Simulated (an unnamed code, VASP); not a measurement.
## Be31C16 (V_Be hop (2.2 A)) in two plane-wave programs

Wanted: the spread between two codes on one cell, functional and k mesh. The cell is taken from a series of runs on this material, whose earlier steps may have relaxed, scaled, displaced or heated it; both programs get it as it stands.

Program: the unnamed code. Level of theory: plane waves, with VASP 6.6.1 beside it; HSE06. Results are calculated unless marked as measured.

In doubt: the hybrid run may have settled on a false gap or state, so the values of those runs are not to be relied on; a hybrid run on one k-point, which bears on gaps, levels and energies.

## 1. Starting point

The cell holds 47 atoms: 31 Be and 16 C. Its edges and angles: a = 7.497 Å, b = 7.497 Å, c = 7.497 Å, α = 109.5°, β = 109.5°, γ = 109.5°. It derives from Be2C (Be2C (Fm-3m)). Nearest the centre at fractional (0.250, 0.625, 0.625): Be23 at 0.97 Å, C34 at 1.61 Å, C43 at 1.62 Å, Be27 at 2.24 Å, Be26 at 2.24 Å, Be18 at 2.31 Å, Be17 at 2.31 Å, Be4 at 2.38 Å.

## 2. The unnamed code: single point, HSE06

The unnamed code runs on its default PAW (the set named soft_2) files.

With cell and atoms fixed, the geometry can't cause a difference; cores, projectors, grids and the points listed under the comparison can.

Contents of input.yaml:

```yaml
crystal:
  lattice:
    - [-4.32839412, 4.32839412, 4.32839412]
    - [4.32839412, -4.32839412, 4.32839412]
    - [4.32839412, 4.32839412, -4.32839412]
  atoms:
    - { symbol: Be, position: [0.00922266, 0.00243984, 0.2551847] }
    - { symbol: Be, position: [0.00922938, 0.25513362, 0.00273668] }
    - { symbol: Be, position: [0.00192109, 0.50047115, 0.74581396] }
    - { symbol: Be, position: [0.00174127, 0.74556561, 0.50052631] }
    - { symbol: Be, position: [0.25391216, 0.00025624, 0.00041001] }
    - { symbol: Be, position: [0.25453476, 0.24789558, 0.745925] }
    - { symbol: Be, position: [0.25455364, 0.74571228, 0.24806065] }
    - { symbol: Be, position: [0.50719084, -0.00165113, 0.7531421] }
    - { symbol: Be, position: [0.49902207, 0.24776257, 0.50053971] }
    - { symbol: Be, position: [0.49901655, 0.50044847, 0.2480015] }
    - { symbol: Be, position: [0.50704645, 0.75296798, -0.00155841] }
    - { symbol: Be, position: [0.75419024, 0.00073484, 0.5006024] }
    - { symbol: Be, position: [0.75659375, 0.25533359, 0.25540141] }
    - { symbol: Be, position: [0.75444098, 0.50044426, 0.00100892] }
    - { symbol: Be, position: [0.75163596, 0.75307695, 0.75316726] }
    - { symbol: Be, position: [-0.00205076, 0.00035473, 0.75109189] }
    - { symbol: Be, position: [0.01235526, 0.26492847, 0.50055407] }
    - { symbol: Be, position: [0.01279105, 0.50056943, 0.2653647] }
    - { symbol: Be, position: [-0.00195901, 0.75088151, 0.00057653] }
    - { symbol: Be, position: [0.24752039, -0.00367662, 0.50064779] }
    - { symbol: Be, position: [0.24742899, 0.27189027, 0.27202489] }
    - { symbol: Be, position: [0.24758801, 0.50047696, -0.00336696] }
    - { symbol: Be, position: [0.24801196, 0.73613883, 0.73610352] }
    - { symbol: Be, position: [0.4980431, 0.00050883, 0.25118609] }
    - { symbol: Be, position: [0.49800785, 0.25096163, 0.00068615] }
    - { symbol: Be, position: [0.47641465, 0.50045514, 0.72940801] }
    - { symbol: Be, position: [0.47596334, 0.72890129, 0.50059873] }
    - { symbol: Be, position: [0.75167898, 0.00464818, 0.00483642] }
    - { symbol: Be, position: [0.74753613, 0.24995682, 0.7501206] }
    - { symbol: Be, position: [0.74238781, 0.50048777, 0.50069447] }
    - { symbol: Be, position: [0.74743742, 0.74992939, 0.25015935] }
    - { symbol: C, position: [0.00168715, 0.00313609, 0.00327991] }
    - { symbol: C, position: [0.00193009, 0.25068409, 0.74814059] }
    - { symbol: C, position: [-0.01282288, 0.50043218, 0.50062848] }
    - { symbol: C, position: [0.0019768, 0.74780968, 0.25083488] }
    - { symbol: C, position: [0.25162028, -0.0024302, 0.75043668] }
    - { symbol: C, position: [0.25117823, 0.23677785, 0.50061718] }
    - { symbol: C, position: [0.25110374, 0.50040701, 0.23693819] }
    - { symbol: C, position: [0.25165304, 0.75019767, -0.00205077] }
    - { symbol: C, position: [0.49901403, -0.00229687, 0.50058783] }
    - { symbol: C, position: [0.49980276, 0.25128188, 0.2514237] }
    - { symbol: C, position: [0.4990049, 0.50044808, -0.00198809] }
    - { symbol: C, position: [0.51490873, 0.76415974, 0.76436293] }
    - { symbol: C, position: [0.75438136, 0.00319995, 0.25318668] }
    - { symbol: C, position: [0.75443321, 0.25291946, 0.00332842] }
    - { symbol: C, position: [0.74897475, 0.50041767, 0.74986677] }
    - { symbol: C, position: [0.74886329, 0.74958649, 0.50055184] }
basis:
  ecutwfc: 420
  xc_grid: 2
hamiltonian:
  xc: hse06
kpoints:
  mp_grid: { grid: [1, 1, 1] }
scf:
  occupations: { method: fermi_dirac, width: 0.01 }
  max_iter: 100
output:
  forces: true
  eigenvalues: true
checkpoint:
  write: "../q0.start.hse06.run"
  compress: false
  write_wavefunctions: false
  write_every: 100000
```

Run with:

```
dft run input.yaml --threads 4 --pin off --max-ram 7536MiB --backend cpu --events-out ev --progress --plain --runs-dir out
```

Numbers of over 12 decimals in the logs are rounded to 6 here.

Output:

```text
exact exchange: scf.exx.singularity resolves to wigner_seitz, which cuts the screened interaction at the faces of the exchange supercell's Wigner-Seitz cell, so that each pair interacts once, at the shortest of its separations (the periodic images that this leaves out come, for a point-like exchange hole, to about 0.134 eV on a filled level). The cut falls within the interaction's reach, and what an exchange supercel [...]
Engine: dft, aarch64-unknown-linux-gnu
Pseudopotentials: kind: paw
Pseudopotential: Be, paw, valence charge 2, recommended cutoff 420 eV (normal), Be.paw
Pseudopotential: C, paw, valence charge 4, recommended cutoff 420 eV (normal), C.paw
Functional definition: HSE06
  parameter a = 0.25
  parameter omega = 0.11/bohr
  exchange = pbe_x - a*pbe_x_sr(omega) + a*exact_x_sr(omega)
  correlation = pbe_c
Crystal: 47 atoms, lattice volume = 324.370 Å³
Basis set: ecut = 420 eV, 6363 PW (Γ), exchange–correlation on 108×108×108 points (8 copies of the dense FFT grid, shifted against one another)
Bands: 110, of which v1, the nominal top of the filled ones, is band 63 counted from 1 (62 counted from 0)
Symmetry: 1 space group operations
Space group: P1 (ITA 1), of the structure as read, at distance tolerance 6.9e-5 Å
k-points: 1
Non-local potential: Be, projectors of the file, l = 0: 2, l = 1: 2, l = 2: 1
Non-local potential: C, projectors of the file, l = 0: 2, l = 1: 2, l = 2: 1
PAW form: soft (Blöchl's): semilocal exchange-correlation on the pseudo side does not see the compensation charge
PAW frozen core: Be, regenerated for the run's functional, and the local potential with it (the file was generated under x = pbe(κ = 0.804, μ = 0.219515), c = pbe(β = 0.066725))
PAW frozen core: C, regenerated for the run's functional, and the local potential with it (the file was generated under x = pbe(κ = 0.804, μ = 0.219515), c = pbe(β = 0.066725))
PAW one-centre angular grid: Be, 110 points (default); XC on 64 Gauss nodes
PAW one-centre angular grid: C, 110 points (default); XC on 64 Gauss nodes
Initial density: superposition of atomic densities (neutral atoms: chi_scale 0, normalization atom), corrected by the library's trained network
Initial wavefunctions: pseudopotential atomic-orbital guess
Functional: x = pbe(κ = 0.804, μ = 0.219515), c = pbe(β = 0.066725), warm-up for x = pbe(κ = 0.804, μ = 0.219515) + 0.25 (exact − pbe) at short range (hse, ω = 0.207870 Å⁻¹), c = pbe(β = 0.066725); HSE06 as pw.x's `hse` composes it (authors' and Libxc's form: `xc: wpbeh`)
SCF iter   1: F=—  HF=-6896.843919 eV  |F-HF|=—  |Δ(HF+E_count)|=         —  Δρ=1.01e-2  dr2=1.96e-1  ethr=1.77e-3  ⟨swp⟩=16.0  Hψ=651  notcnv=0
preconditioner: auto → none  [insulator: Δε(μ)=0.281 eV  Ē_g=12.949 eV  σ=0.010 eV  W_gap=1.00  n_scr=78 (ndim 8)  ℏωp=23.1 eV  f_vac=0.000  D(μ)=0.00/eV (n_scr^D=0)]
SCF iter   2: F=—  HF=-6896.788916 eV  |F-HF|=—  |Δ(HF+E_count)|=   5.50e-2  Δρ=4.38e-3  dr2=2.54e-2  ethr=1.56e-4  ⟨swp⟩=6.0  Hψ=276  notcnv=0
iter 3 solved again at ethr=1.95e-6 eV; its pass at ethr=2.01e-5 eV (dr2=2.45e-3 eV) is discarded
SCF iter   3: F=—  HF=-6896.783084 eV  |F-HF|=—  |Δ(HF+E_count)|=   5.83e-3  Δρ=8.39e-4  dr2=2.42e-3  ethr=1.95e-6  ⟨swp⟩=3.0  Hψ=481  notcnv=0  defer=1
SCF iter   4: F=—  HF=-6896.782531 eV  |F-HF|=—  |Δ(HF+E_count)|=   5.53e-4  Δρ=2.35e-4  dr2=1.56e-4  ethr=1.92e-6  ⟨swp⟩=6.0  Hψ=285  notcnv=0
SCF iter   5: F=—  HF=-6896.782508 eV  |F-HF|=—  |Δ(HF+E_count)|=   2.34e-5  Δρ=5.33e-5  dr2=4.31e-6  ethr=1.24e-7  ⟨swp⟩=2.0  Hψ=175  notcnv=0
SCF iter   6: F=-6896.782508 eV  HF=-6896.782509 eV  |F-HF|=1.94e-7  |Δ(HF+E_count)|=   1.03e-6  Δρ=7.15e-6  dr2=3.04e-7  ethr=3.42e-9  ⟨swp⟩=3.0  Hψ=221  notcnv=0
SCF 1 stopped early in 6 iterations: F = -6896.782508 eV  dr2 = 3.04e-7
  greatest PAW one-centre occupation: 0.626 electrons in one spin orbital (limit 2), on the C atom at site 37 (counted from 0), in its partial waves of l = 0
the semilocal start has a gap of 0.201 eV: under exact exchange another state, often on complex orbitals, can lie lower than the one that it leads to. A single point with scf.lower_state_search: full and scf.eigensolver.gamma_real: false can look for it
Initial density: handed on by an earlier stage of this run
Initial wavefunctions: those handed on with the density
Functional: x = pbe(κ = 0.804, μ = 0.219515) + 0.25 (exact − pbe) at short range (hse, ω = 0.207870 Å⁻¹), c = pbe(β = 0.066725); HSE06 as pw.x's `hse` composes it (authors' and Libxc's form: `xc: wpbeh`)
Exchange kernel: α = 0.2500, screened, ω = 0.2079 Å⁻¹, Wigner–Seitz truncation, v(0) = 690.3977 eV·Å³, q-mesh 1×1×1, nearest image of the exchange supercell L = 7.50 Å, pair-density grid 30×30×30, without the augmentation charges, whose exchange is taken in its separable form (sized by the pseudopotential files, 45×45×45 at the most)
Frozen-core exchange: fock
SCF iter   1: F=—  HF=-6902.449580 eV  |F-HF|=—  |Δ(HF+E_count)|=         —  Δρ=5.23e-3  dr2=4.33e-2  ethr=2.41e-9  ⟨swp⟩=15.0  Hψ=923  notcnv=0
preconditioner: auto → none  [insulator: Δε(μ)=0.773 eV  Ē_g=14.773 eV  σ=0.010 eV  W_gap=1.00  n_scr=78 (ndim 8)  ℏωp=23.1 eV  f_vac=0.000  D(μ)=0.00/eV (n_scr^D=0)]
SCF iter   2: F=—  HF=-6902.433686 eV  |F-HF|=—  |Δ(HF+E_count)|=   1.59e-2  Δρ=2.29e-3  dr2=9.97e-3  ethr=2.41e-9  ⟨swp⟩=5.0  Hψ=460  notcnv=0
SCF iter   3: F=—  HF=-6902.457136 eV  |F-HF|=—  |Δ(HF+E_count)|=   2.35e-2  Δρ=7.01e-4  dr2=2.95e-3  ethr=2.41e-9  ⟨swp⟩=5.0  Hψ=495  notcnv=0
SCF iter   4: F=—  HF=-6902.457384 eV  |F-HF|=—  |Δ(HF+E_count)|=   2.48e-4  Δρ=6.46e-4  dr2=4.26e-3  ethr=2.41e-9  ⟨swp⟩=5.0  Hψ=478  notcnv=0
SCF iter   5: F=—  HF=-6902.456426 eV  |F-HF|=—  |Δ(HF+E_count)|=   9.58e-4  Δρ=1.93e-4  dr2=4.36e-4  ethr=2.41e-9  ⟨swp⟩=5.0  Hψ=402  notcnv=0
SCF iter   6: F=—  HF=-6902.456332 eV  |F-HF|=—  |Δ(HF+E_count)|=   9.46e-5  Δρ=3.77e-5  dr2=3.31e-5  ethr=2.41e-9  ⟨swp⟩=5.0  Hψ=287  notcnv=0
SCF iter   7: F=—  HF=-6902.456525 eV  |F-HF|=—  |Δ(HF+E_count)|=   1.93e-4  Δρ=5.59e-5  dr2=1.13e-5  ethr=2.41e-9  ⟨swp⟩=5.0  Hψ=341  notcnv=0
SCF iter   8: F=-6902.456521 eV  HF=-6902.456521 eV  |F-HF|=4.42e-7  |Δ(HF+E_count)|=   3.41e-6  Δρ=1.07e-5  dr2=1.15e-6  ethr=2.41e-9  ⟨swp⟩=3.0  Hψ=235  notcnv=0
SCF 2 stopped early in 8 iterations: F = -6902.456521 eV  dr2 = 1.15e-6
  Residual-converged pass: ⟨swp⟩=3.0  Hψ=217  notcnv=0  max |occ|·‖R‖ = 5.5e-6 eV (tolerance 6.7e-6 eV)  dr2=1.15e-6  dr2_onsite=9.17e-9  max |Δocc| = 8.6e-24
  greatest PAW one-centre occupation: 0.630 electrons in one spin orbital (limit 2), on the C atom at site 37 (counted from 0), in its partial waves of l = 0
hybrid outer 1: dexx = +2.830e-2 eV, tail = 1.21e-5 eV
Exchange kernel: α = 0.2500, screened, ω = 0.2079 Å⁻¹, Wigner–Seitz truncation, v(0) = 690.3977 eV·Å³, q-mesh 1×1×1, nearest image of the exchange supercell L = 7.50 Å, pair-density grid 30×30×30, without the augmentation charges, whose exchange is taken in its separable form (sized by the pseudopotential files, 45×45×45 at the most)
Frozen-core exchange: fock
SCF iter   1: F=—  HF=-6902.456624 eV  |F-HF|=—  |Δ(HF+E_count)|=         —  Δρ=1.74e-5  dr2=1.23e-6  ethr=4.81e-8  ⟨swp⟩=8.0  Hψ=331  notcnv=0
preconditioner: auto → none  [insulator: Δε(μ)=0.782 eV  Ē_g=14.778 eV  σ=0.010 eV  W_gap=1.00  n_scr=78 (ndim 8)  ℏωp=23.1 eV  f_vac=0.000  D(μ)=0.00/eV (n_scr^D=0)]
SCF iter   2: F=—  HF=-6902.456624 eV  |F-HF|=—  |Δ(HF+E_count)|=   2.30e-7  Δρ=6.62e-6  dr2=9.76e-8  ethr=7.97e-10  ⟨swp⟩=3.0  Hψ=215  notcnv=0
SCF iter   3: F=—  HF=-6902.456624 eV  |F-HF|=—  |Δ(HF+E_count)|=   2.44e-7  Δρ=4.19e-6  dr2=5.19e-8  ethr=4.48e-11  ⟨swp⟩=7.0  Hψ=303  notcnv=0
SCF iter   4: F=-6902.456624 eV  HF=-6902.456624 eV  |F-HF|=1.83e-9  |Δ(HF+E_count)|=   1.12e-8  Δρ=7.58e-7  dr2=6.03e-9  ethr=3.77e-11  ⟨swp⟩=3.0  Hψ=183  notcnv=0
SCF 3 converged in 4 iterations: F = -6902.456624 eV  dr2 = 6.03e-9
  Residual-converged pass: ⟨swp⟩=3.0  Hψ=188  notcnv=0  max |occ|·‖R‖ = 1.7e-6 eV (tolerance 1.8e-6 eV)  dr2=6.16e-9  dr2_onsite=4.06e-11  max |Δocc| = 5.7e-26
hybrid outer 2: dexx = +3.046e-7 eV, tail = 1.28e-8 eV, Δε = 8.47e-4 eV (about 3.03e-5 eV left of the loop's levels), ΔF = 1.07e-3 eV/Å (tail 1.80e-4)
WARN: the filled states extend beyond the cell (their overlap across the Brillouin zone is 0.015, against 0 in a metal and nearly 1 for localised states). With one k-point a hybrid's gap, moments and forces can then be wrong. Use a denser k-mesh, or a larger cell for a defect
hybrid SCF converged: 2 outer / 12 inner (+6 warm-up), last move |dexx| = 3.05e-7 eV, tail = 1.28e-8 eV
Stability not checked: this state was not tested for a lower state beside it, because the functional holds exact exchange (a hybrid, or Hartree-Fock), whose exchange loop this test does not read (fock_operator; see scf.lower_state_search)
Free energy (F): -6902.456624 eV
Frozen-core exchange: fock
Harris-Foulkes:  -6902.456624 eV  (|F-HF|=1.83e-9)
Internal energy: -6902.456624 eV  (E = F + TS)
E sigma→0 (E₀):  -6902.456624 eV
Fermi energy:    9.156251 eV
--- Per-component energies (eV) ---
  E_band       = 227.407858
  E_kinetic    = 2136.832171
  E_local      = -1439.375136  (includes V_loc(G=0)·N_el)
  E_nonlocal   = 546.995001
  E_hartree    = 453.472394
  E_xc         = -1148.914210
  E_vxc        = -1319.126661  (∫ρ·V_xc dr)
  E_exx        = -232.637092  (= α·E_x^exact, valence–valence)
  E_paw        = -3461.507187  (= ΣΔE_a)
  E_vpaw       = -139.588253  (= ΣTr[D̂ρ^β])
  E_aug_tail   = 0.000111  (compensation charges beyond the density's cutoff)
  E_ewald      = -3756.781605
  E_core_change = -0.541074  (= ΣΔE_core)
  E_smearing   = -0.000000  (= −TS)
  E_closure    = 0.000002  (closes the sum)
  Σ components = -6902.456624   (vs F -6902.456624, Δ=9.09e-13)
--- Forces (eV/Å), atoms counted from 1 ---
  atom   1  Be    -0.00392024     0.02403444     0.01175142
  atom   2  Be    -0.01628734     0.00848871     0.01996110
  atom   3  Be    -0.02066058    -0.00354898     0.02108906
  atom   4  Be    -0.02172536     0.02568920    -0.00541483
  atom   5  Be    -0.01736641     0.02250331     0.01439654
  atom   6  Be    -0.01988679     0.01311196     0.01130833
  atom   7  Be    -0.01947261     0.00904695     0.02078208
  atom   8  Be    -0.00923766     0.02447688     0.01051404
  atom   9  Be    -0.01242046     0.01670157     0.01009648
  atom  10  Be    -0.01859835     0.01287229     0.01651380
  atom  11  Be    -0.01006498     0.01434621     0.02071705
  atom  12  Be    -0.01691389     0.02078479     0.00978419
  atom  13  Be     0.00091575     0.02734804     0.02436988
  atom  14  Be    -0.01201395     0.00449585     0.00865795
  atom  15  Be    -0.00616441     0.02122920     0.01453046
  atom  16  Be     0.01259204    -0.01821902    -0.01035630
  atom  17  Be     0.01319971    -0.00928013     0.00287282
  atom  18  Be     0.01600873    -0.00806371    -0.02948198
  atom  19  Be     0.01175107    -0.01621868    -0.01499423
  atom  20  Be     0.01585924    -0.01758773    -0.00453515
  atom  21  Be     0.01911386    -0.00424026    -0.01412805
  atom  22  Be     0.01321125    -0.01448390    -0.01657530
  atom  23  Be    -0.00294706    -0.00933359    -0.02830150
  atom  24  Be     0.00923993    -0.01874817    -0.01322117
[...]
atom  40  C     -0.00405448     0.00953855     0.02575539
  atom  41  C     -0.00999841    -0.00388506    -0.01054407
  atom  42  C     -0.01979088     0.02747919     0.01542873
  atom  43  C      0.02084421     0.00920714     0.00909457
  atom  44  C      0.00192478    -0.00448838    -0.01710403
  atom  45  C      0.01468752    -0.02338119    -0.00695813
  atom  46  C      0.00305667     0.00916325    -0.00043466
  atom  47  C      0.00807030     0.00267968     0.01725127
  max |Σ_I F_I| component: 5.80e-5 eV/Å
--- Band table (eV) ---
  k-point 0: bands = [... 59 lower, 6.9829, 7.0856, 8.7598, 8.7625, 9.5444, 10.9464, 10.9881, 10.9909, ... 43 higher]
```

Wall time 13 s (4 threads of Arm Neoverse V1, shared host).

[end of part 1 of 2]

[Lines on the potential files, build, host, timing and source positions are cut from VASP's logs without a mark.]

[Logs are printed without paths, hosts, clocks, repeated set-up lines and the standing remarks that a program may print on its own settings, such as how far it seeks lower states.]

[Hosts, paths, dates, database ids (printed as entryN), source tags and the programs' standing remarks are cut or masked in the printed files.]

[VASP runs that did not converge can be left out without a line of their own.]
